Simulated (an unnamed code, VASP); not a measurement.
# Cross-check of MgH2O2 between VASP and the unnamed code

One calculation is typed for both programs; each brings its own data sets. How far apart do they land? The cell is taken from a series of runs on this material, whose earlier steps may have relaxed, scaled, displaced or heated it; both programs get it as it stands.

Method: plane waves, with VASP 6.6.1 beside it; PBEsol, in the unnamed code.

## (1) The structure

The cell holds 5 atoms: 1 Mg, 2 O and 2 H. Cell: a = 3.186 Å, b = 3.186 Å, c = 19.000 Å, α = 90.0°, β = 90.0°, γ = 60.0°. Vacuum lies along c.

## (2) VASP: single point, PBEsol

A single point takes one fixed geometry, so differences don't come from the geometry; what else differs is listed under the comparison.

Lines of VASP's logs that name or quote its potential files are left out.

Input file INCAR:

```
SYSTEM = MgH2O2
PREC = Accurate ; ENCUT = 520
EDIFF = 1E-6 ; ISMEAR = 0
SIGMA = 0.01 ; LREAL = .FALSE.
LASPH = .TRUE. ; NELM = 60
ALGO = Normal ; ISIF = 2
LWAVE = .FALSE. ; LCHARG = .TRUE.
GGA = PS ; LELF = .TRUE.
LVHAR = .TRUE. ; NBANDS = 16
```

Input file POSCAR:

```
MgH2O2
1.0
    3.1858704094      0.0108168484      0.0000000000
    1.5832659986      2.7646258422      0.0000000000
    0.0000000000      0.0000000000     19.0000000000
Mg O H
1 2 2
Direct
    0.3317270420      0.3317270420      0.5000000000
    0.6650609670      0.6650609670      0.4455672985
   -0.0016068830     -0.0016068830      0.5544327015
    0.6650890590      0.6650890590      0.3948351458
    0.9983650250      0.9983650250      0.6051648542
```

Input file KPOINTS:

```
regular mesh
0
G
  10 10 1
  0 0 0
```

Potentials, in the order of the species: Mg, O and H (PBE family, release 64).

On the command line:

```bash
> mpirun -np 1 vasp_std > vasp.out
```

Numbers of over 12 decimals in the logs are rounded to 6 here.

The program printed:

```text
[banner, memory and clock lines left out]
POSCAR found type information on POSCAR MgO H
 POSCAR found :  3 types and       5 ions
|                                                                             |
|                                                                             |
|     You enforced a specific xc type in the INCAR file but a different       |
|     [... a line on the potential file left out ...]
|     I HOPE YOU KNOW WHAT YOU ARE DOING!                                     |
|                                                                             |

 LDA part: xc-table for (Slater+PW92), standard interpolation
 POSCAR, INCAR and KPOINTS ok, starting setup
 FFT: planning ... GRIDC
 FFT: planning ... GRID_SOFT
 FFT: planning ... GRID
 WAVECAR not read
 entering main loop
N       E                     dE             d eps       ncg     rms          rms(c)
DAV:   1     0.117168998719E+03    0.11717E+03   -0.59594E+03  1024   0.740E+02
DAV:   2    -0.150867494921E+02   -0.13226E+03   -0.11662E+03  1568   0.183E+02
DAV:   3    -0.313067815111E+02   -0.16220E+02   -0.16115E+02  1256   0.749E+01
DAV:   4    -0.315090295731E+02   -0.20225E+00   -0.20217E+00  1256   0.102E+01
DAV:   5    -0.315109883926E+02   -0.19588E-02   -0.19587E-02  1256   0.938E-01    0.107E+01
DAV:   6    -0.277917924441E+02    0.37192E+01   -0.10058E+01  1272   0.223E+01    0.367E+00
DAV:   7    -0.276811740895E+02    0.11062E+00   -0.10146E+00  1264   0.427E+00    0.264E+00
DAV:   8    -0.274935502265E+02    0.18762E+00   -0.32575E-01  1320   0.433E+00    0.949E-01
DAV:   9    -0.274463816408E+02    0.47169E-01   -0.11946E-01  1344   0.224E+00    0.307E-01
DAV:  10    -0.274302876160E+02    0.16094E-01   -0.11545E-02  1264   0.709E-01    0.150E-01
DAV:  11    -0.274287205204E+02    0.15671E-02   -0.16201E-03  1256   0.249E-01    0.927E-02
DAV:  12    -0.274303459104E+02   -0.16254E-02   -0.28842E-03  1128   0.306E-01    0.464E-02
DAV:  13    -0.274316550268E+02   -0.13091E-02   -0.21129E-04  1088   0.942E-02    0.223E-02
DAV:  14    -0.274331869231E+02   -0.15319E-02   -0.21589E-04   992   0.849E-02    0.105E-02
DAV:  15    -0.274334048384E+02   -0.21792E-03   -0.24634E-05  1048   0.319E-02    0.650E-03
DAV:  16    -0.274337456383E+02   -0.34080E-03   -0.37882E-05  1088   0.300E-02    0.327E-03
DAV:  17    -0.274338994958E+02   -0.15386E-03   -0.18207E-05  1072   0.228E-02    0.746E-03
DAV:  18    -0.274339302035E+02   -0.30708E-04   -0.10496E-05  1128   0.199E-02    0.314E-03
DAV:  19    -0.274339515851E+02   -0.21382E-04   -0.23961E-06  1088   0.950E-03    0.160E-03
DAV:  20    -0.274339537516E+02   -0.21664E-05   -0.35601E-07   880   0.398E-03    0.296E-04
DAV:  21    -0.274339543775E+02   -0.62595E-06   -0.42108E-08   832   0.137E-03
   1 F= -.27433954E+02 E0= -.27433954E+02  d E =-.144091E-14
```

OUTCAR, selected parts (step 2):

```text
 ion  position               nearest neighbor table
   1  0.332  0.332  0.500-   3 2.11   2 2.11   2 2.11   3 2.11   2 2.11   3 2.11
   2  0.665  0.665  0.446-   4 0.96   1 2.11   1 2.11   1 2.11
   3  0.998  0.998  0.554-   5 0.96   1 2.11   1 2.11   1 2.11
   4  0.665  0.665  0.395-   2 0.96
   5  0.998  0.998  0.605-   3 0.96

----------------------------------------------------------------------------------------

  volume of cell :     167.0217

  direct lattice vectors                    reciprocal lattice vectors
     3.185870409  0.010816848  0.000000000     0.314497478 -0.180108699  0.000000000
     1.583265999  2.764625842  0.000000000    -0.001230500  0.362417291  0.000000000
     0.000000000  0.000000000 19.000000000     0.000000000  0.000000000  0.052631579

 Following reciprocal coordinates:
            Coordinates               Weight
  0.000000  0.000000  0.000000      1.000000
  0.100000 -0.000000  0.000000      4.000000
  0.200000 -0.000000  0.000000      4.000000
  0.300000  0.000000  0.000000      4.000000
  0.400000  0.000000  0.000000      4.000000
  0.500000 -0.000000  0.000000      2.000000
  0.100000  0.100000  0.000000      2.000000
  0.200000  0.100000  0.000000      4.000000
  0.300000  0.100000  0.000000      4.000000
  0.400000  0.100000  0.000000      4.000000
  0.500000  0.100000  0.000000      4.000000
 -0.400000  0.100000  0.000000      4.000000
 -0.300000  0.100000  0.000000      4.000000
 -0.200000  0.100000  0.000000      4.000000
 -0.100000  0.100000  0.000000      2.000000
  0.200000  0.200000  0.000000      2.000000
[...]
15       7.0608      0.00000
     16       7.3945      0.00000

 k-point    13 :      -0.3000    0.1000    0.0000
  band No.  band energies     occupation
      1     -20.7755      2.00000
      2     -20.5148      2.00000
      3      -8.9716      2.00000
      4      -7.9069      2.00000
      5      -5.5729      2.00000
      6      -5.0677      2.00000
      7      -4.4479      2.00000
      8      -3.8196      2.00000
      9       2.5322      0.00000
     10       2.6511      0.00000
     11       3.8903      0.00000
     12       4.6659      0.00000
     13       5.4974      0.00000
     14       6.9449      0.00000
     15       7.2087      0.00000
     16       7.5016      0.00000

 k-point    14 :      -0.2000    0.1000    0.0000
  band No.  band energies     occupation
      1     -20.9344      2.00000
      2     -20.5504      2.00000
      3      -9.2493      2.00000
      4      -7.7024      2.00000
      5      -5.0300      2.00000
      6      -4.7722      2.00000
      7      -4.2147      2.00000
      8      -3.6953      2.00000
      9       1.4733      0.00000
     10       1.6086      0.00000
     11       2.7202      0.00000
     12       3.5551      0.00000
     13       4.3662      0.00000
     14       5.8625      0.00000
     15       6.5201      0.00000
     16       7.3759      0.00000

 k-point    15 :      -0.1000    0.1000    0.0000
  band No.  band energies     occupation
      1     -21.0763      2.00000
      2     -20.5974      2.00000
      3      -9.4673      2.00000
      4      -7.5742      2.00000
      5      -4.4900      2.00000
      6      -4.3384      2.00000
      7      -3.9800      2.00000
      8      -3.5530      2.00000
      9       0.6754      0.00000
     10       0.9189      0.00000
     11       1.9233      0.00000
     12       2.8052      0.00000
     13       3.5282      0.00000
     14       5.0595      0.00000
     15       5.6857      0.00000
     16       6.6714      0.00000

 [... further k-points ...]

------------------------ aborting loop because EDIFF is reached ----------------------------------------

  FORCE on cell =-STRESS in cart. coord.  units (eV):
  Direction    XX          YY          ZZ          XY          YZ          ZX
  --------------------------------------------------------------------------------------
  augment    14.95851    14.95852    11.72519    -0.00001     0.00031     0.00053
  -------------------------------------------------------------------------------------
  Total       -0.9077423     -0.9095615     -0.0188524      0.0016008      0.0000968      0.0001664
  in kB       -8.7076380     -8.7250884     -0.1808439      0.0153562      0.0009287      0.0015959
  external PRESSURE =      -5.8711901 kB  Pullay stress =       0.0000000 kB

 VOLUME and BASIS-vectors are now :
 -----------------------------------------------------------------------------
  energy-cutoff  :      520.00
  volume of cell :      167.02
      direct lattice vectors                 reciprocal lattice vectors
     3.185870409  0.010816848  0.000000000     0.314497478 -0.180108699  0.000000000
     1.583265999  2.764625842  0.000000000    -0.001230500  0.362417291  0.000000000
     0.000000000  0.000000000 19.000000000     0.000000000  0.000000000  0.052631579

 POSITION                                       TOTAL-FORCE (eV/Angst)
 -----------------------------------------------------------------------------------
      1.58205      0.92069      9.50000         0.000000     -0.000000     -0.000000
      3.17177      1.84584      8.46578         0.000093      0.000054      0.408232
      4.76147      2.77098     10.53422        -0.000093     -0.000054     -0.408232
      3.17190      1.84592      7.50187        -0.000091     -0.000053     -0.225349
      4.76134      2.77090     11.49813         0.000091      0.000053      0.225349
 -----------------------------------------------------------------------------------
    total drift:                                0.000062      0.000036     -0.000000

  FREE ENERGIE OF THE ION-ELECTRON SYSTEM (eV)
  ---------------------------------------------------
  free  energy   TOTEN  =       -27.4339543775 eV

  energy  without entropy=      -27.4339543775  energy(sigma->0) =      -27.43395438

[... 9 further parts left out ...]
```

## (3) the unnamed code: single point, PBEsol

The unnamed code runs on its default PAW (the set named soft_2) files.

The same cell, functional and mesh now go to the unnamed code, which takes its cutoff from its data sets.

Input file input.yaml:

```yaml
crystal:
  lattice:
    - [3.1858704094, 0.0108168484, 0.0]
    - [1.5832659986, 2.7646258422, 0.0]
    - [0.0, 0.0, 19.0]
  atoms:
    - { symbol: Mg, position: [0.331727042, 0.331727042, 0.5] }
    - { symbol: O, position: [0.665060967, 0.665060967, 0.4455672985] }
    - { symbol: O, position: [-0.001606883, -0.001606883, 0.5544327015] }
    - { symbol: H, position: [0.665089059, 0.665089059, 0.3948351458] }
    - { symbol: H, position: [0.998365025, 0.998365025, 0.6051648542] }
kpoints:
  mp_grid: { grid: [10, 10, 1] }
scf:
  occupations: { method: fixed }
hamiltonian:
  xc: pbesol
  pseudopotentials: { kind: paw }
output:
  optics:
    e_range: [0, 10]
    de: 0.05
    sigma: 0.1
    nscf_kmesh: { grid: [15, 15, 1] }
    bands: { spectra_wanted_up_to: 10 }
```

On the command line:

```bash
> dft run input.yaml --threads 4 --pin off --max-ram 8192MiB --backend cpu --events-out ev --progress --plain --runs-dir out
```

The program printed:

```text
Engine: dft, x86_64-unknown-linux-gnu
Pseudopotentials: kind: paw
Pseudopotential: Mg, paw, valence charge 10, recommended cutoff 420 eV (normal), Mg.paw
Pseudopotential: O, paw, valence charge 6, recommended cutoff 420 eV (normal), O.paw
Pseudopotential: H, paw, valence charge 1, recommended cutoff 420 eV (normal), H.paw
Functional definition: PBEsol
  exchange = pbesol_x
  correlation = pbesol_c
Crystal: 5 atoms, lattice volume = 167.022 Å³
Basis set: ecut = 420 eV, 3291 PW (Γ)
Bands: 17, of which v1, the nominal top of the filled ones, is band 12 counted from 1 (11 counted from 0)
Symmetry: 4 space group operations
Space group: C2/m (ITA 12), of the structure as read, at distance tolerance 5.5e-5 Å
k-points: 31 of 100
Non-local potential: Mg, projectors of the file, l = 0: 3, l = 1: 2, l = 2: 1
Non-local potential: O, projectors of the file, l = 0: 2, l = 1: 2, l = 2: 1
Non-local potential: H, projectors of the file, l = 0: 2, l = 1: 1
PAW form: soft (Blöchl's): semilocal exchange-correlation on the pseudo side does not see the compensation charge
PAW frozen core: Mg, regenerated for the run's functional, and the local potential with it (the file was generated under x = pbe(κ = 0.804, μ = 0.219515), c = pbe(β = 0.066725))
PAW frozen core: O, regenerated for the run's functional, and the local potential with it (the file was generated under x = pbe(κ = 0.804, μ = 0.219515), c = pbe(β = 0.066725))
PAW one-centre angular grid: Mg, 110 points (default); XC on 64 Gauss nodes
PAW one-centre angular grid: O, 110 points (default); XC on 64 Gauss nodes
PAW one-centre angular grid: H, 110 points (default); XC on 64 Gauss nodes
Initial density: superposition of atomic densities (neutral atoms: chi_scale 0, normalization atom), corrected by the library's trained network
Initial wavefunctions: pseudopotential atomic-orbital guess
Functional: x = pbesol(κ = 0.804, μ = 0.123457), c = pbesol(β = 0.046)
SCF iter   1: F=—  HF=-3068.624728 eV  |F-HF|=—  |Δ(HF+E_count)|=         —  Δρ=4.90e-3  dr2=3.42e-2  ethr=1.77e-3  ⟨swp⟩=4.7  Hψ=2264  notcnv=0  defer=93
preconditioner: auto → none  [insulator: Δε(μ)=3.369 eV  Ē_g=13.451 eV  n_scr=10 (ndim 8)  ℏωp=11.5 eV  f_vac=0.709  ε∞_Penn≈1.7]
SCF iter   2: F=—  HF=-3068.617601 eV  |F-HF|=—  |Δ(HF+E_count)|=   7.13e-3  Δρ=1.78e-3  dr2=4.83e-3  ethr=1.43e-4  ⟨swp⟩=2.0  Hψ=1076  notcnv=0  defer=93
SCF iter   3: F=—  HF=-3068.616640 eV  |F-HF|=—  |Δ(HF+E_count)|=   9.61e-4  Δρ=6.18e-4  dr2=7.95e-4  ethr=2.01e-5  ⟨swp⟩=2.7  Hψ=835  notcnv=0  defer=93
SCF iter   4: F=—  HF=-3068.616618 eV  |F-HF|=—  |Δ(HF+E_count)|=   2.20e-5  Δρ=1.75e-4  dr2=9.67e-5  ethr=3.31e-6  ⟨swp⟩=2.1  Hψ=746  notcnv=0  defer=93
SCF iter   5: F=—  HF=-3068.616657 eV  |F-HF|=—  |Δ(HF+E_count)|=   3.91e-5  Δρ=4.25e-5  dr2=3.84e-6  ethr=4.03e-7  ⟨swp⟩=2.2  Hψ=737  notcnv=0  defer=93
SCF iter   6: F=—  HF=-3068.616668 eV  |F-HF|=—  |Δ(HF+E_count)|=   1.07e-5  Δρ=4.72e-6  dr2=3.93e-8  ethr=1.60e-8  ⟨swp⟩=2.1  Hψ=799  notcnv=0  defer=93
SCF iter   7: F=—  HF=-3068.616665 eV  |F-HF|=—  |Δ(HF+E_count)|=   2.97e-6  Δρ=6.61e-7  dr2=5.03e-10  ethr=1.64e-10  ⟨swp⟩=2.2  Hψ=752  notcnv=0  defer=92
SCF iter   8: F=-3068.616665 eV  HF=-3068.616665 eV  |F-HF|=3.18e-12  |Δ(HF+E_count)|=  8.26e-10  Δρ=8.25e-8  dr2=5.61e-12  ethr=1.00e-12  ⟨swp⟩=9.5  Hψ=3041  notcnv=0
SCF 1 converged in 8 iterations: F = -3068.616665 eV  dr2 = 5.61e-12
  greatest PAW one-centre occupation: 1.000 electrons in one spin orbital (limit 2), on the Mg atom at site 0 (counted from 0), in its partial waves of l = 0
NSCF: frozen V_eff on 64 k-points
NSCF: frozen V_eff on 1 k-points
[...]
output.optics: what the bands over the 30 summed would add to eps1, eps2 and the energy-loss function is held between a lower and an upper bound (10 Lanczos steps). eps1, eps2 and their loss function (loss_summed_bands) are given on every row as the summed bands alone make them. Along an axis, on a row where the two bounds hold the loss function to about 1 % of the greater of itself and 0.5 % of |1/eps|, its cell (loss_completed) is given, with the completed eps1 and eps2 that it is formed of (a cell that is left empty reads nan in the table and null in the record). The two bounds hold it so along every axis on all 201 rows up to 10.000 eV. [rest of the remark cut]
SCF converged after 8 iterations
Free energy (F): -3068.616665 eV
Harris-Foulkes:  -3068.616665 eV  (|F-HF|=3.18e-12)
Internal energy: -3068.616665 eV  (E = F + TS)
E sigma→0 (E₀):  -3068.616665 eV
Fermi energy:    -2.730364 eV
--- Per-component energies (eV) ---
  E_band       = -536.849495
  E_kinetic    = 456.295616
  E_local      = -14871.660341  (includes V_loc(G=0)·N_el)
  E_nonlocal   = 195.973664
  E_hartree    = 7015.126017
  E_xc         = -192.462432
  E_vxc        = -247.623849  (∫ρ·V_xc dr)
  E_paw        = -587.710388  (= ΣΔE_a)
  E_vpaw       = -100.089259  (= ΣTr[D̂ρ^β])
  E_aug_tail   = 0.002515  (compensation charges beyond the density's cutoff)
  E_ewald      = 4915.689247
  E_core_change = 0.129438  (= ΣΔE_core)
  E_smearing   = -0.000000  (= −TS)
  E_closure    = 0.000000  (closes the sum)
  Σ components = -3068.616665   (vs F -3068.616665, Δ=0.00e0)
--- Band table (eV; the first three rows and the last of 31) ---
  k-point 0: bands = [... 8 lower, -3.2816, -3.2812, -2.7307, -2.7304, 0.6837, 1.1176, 2.0159, 2.9239, ... 1 higher]
  k-point 1: bands = [... 8 lower, -3.4895, -3.3344, -3.0190, -2.7593, 0.9458, 1.2954, 2.2260, 3.1177, ... 1 higher]
  k-point 2: bands = [... 8 lower, -4.0163, -3.6022, -3.4663, -2.8384, 1.6076, 1.8191, 2.8370, 3.6865, ... 1 higher]
  k-point 30: bands = [... 8 lower, -5.2214, -4.5900, -3.7783, -3.0521, 4.7326, 5.1079, 5.7732, 5.8555, ... 1 higher]
```

Elapsed: 16 s, on 4 threads of Intel Xeon Platinum 8375C at 2.90GHz (Ice Lake), shared host; peak memory 0.91 GiB.

Reading the cycles: dr2 is the Hartree energy of the density residual (eV), the measure of convergence; HF is the Harris–Foulkes estimate of the energy, which meets the free energy F at convergence.

## (4) Differences

Known differences besides the potentials themselves: fixed occupations in the unnamed code, narrow Gaussian smearing in VASP; the data sets hold 24 valence electrons in the unnamed code (on its default PAW (the set named soft_2) files) and 16 in VASP; the cutoff is 420 eV in the unnamed code and 520 eV in VASP; the unnamed code makes its cores anew for this functional, VASP keeps those of its PBE data sets. Total energies have different zeros and are not compared.

Compared:

```
              quantity  unnamed  VASP  difference
gap on the k mesh (eV)   3.414  3.388      +0.026
```

A gap on the mesh is an upper bound, since the band edges may lie between its points. Where the cell holds vacuum, a pressure given here is an average over it and none of the material.

## (5) What came out

- difference in gap on the k mesh (single point, PBEsol): 0.026 eV

What this shows: The difference in gap on the k mesh is 0.026 eV (single point, PBEsol), within the 0.08 eV picked in this series as the mark of a large difference. The data sets hold unlike numbers of valence electrons (24 in the unnamed code and 16 in VASP), so part of the differences may come from the potentials. How closely two codes agree says nothing of how well the functional describes the real material.

[Lines on the potential files, build, host, timing and source positions are cut from VASP's logs without a mark.]

[Logs are printed without paths, hosts, clocks, repeated set-up lines and the standing remarks that a program may print on its own settings, such as how far it seeks lower states.]

[Hosts, paths, dates, database ids (printed as entryN), source tags and the programs' standing remarks are cut or masked in the printed files.]

[VASP runs that did not converge can be left out without a line of their own.]
